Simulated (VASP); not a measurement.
ZnTe (zinc blende): the lattice constant a from VASP (plane waves, PAW) at several levels of theory. Static lattice. The measured value holds thermal and zero-point effects that the static calculation lacks.

```csv
level,lattice constant a (Å),error against measurement
LDA,6.003,-1.6 %
PBE,6.183,+1.3 %
PBEsol,6.072,-0.5 %
RPBE,6.268,+2.7 %
AM05,6.092,-0.2 %
PBE-D3(BJ),6.089,-0.2 %
PBE-D4,6.090,-0.2 %
optB88-vdW,6.168,+1.1 %
rev-vdW-DF2,6.138,+0.6 %
revTPSS,6.108,+0.1 %
SCAN,6.083,-0.3 %
r2SCAN,6.114,+0.2 %
r2SCAN+rVV10,6.087,-0.3 %
HSEsol,6.067,-0.6 %
PBE0,6.134,+0.5 %
```

Measured: 6.104 Å (as given by Martin Albrecht et al., Physical review. B, Condensed matter (1997), arXiv:cond-mat/9706128).

The cell of the LDA run:

```
CELL_PARAMETERS angstrom
      0.00000     3.00160     3.00160
      3.00160     0.00000     3.00160
      3.00160     3.00160     0.00000
ATOMIC_POSITIONS crystal
  Zn 0.00000 0.00000 0.00000
  Te 0.25000 0.25000 0.25000
```

Only levels that ran to the end are used. Left out are those held back, those with too coarse a band path, GW runs whose mesh misses a band edge, hybrids' fits of cells that aren't cubic and levels without matching references; a question may draw on a part of the rest.

The compound is ZnTe in the zinc blende structure.
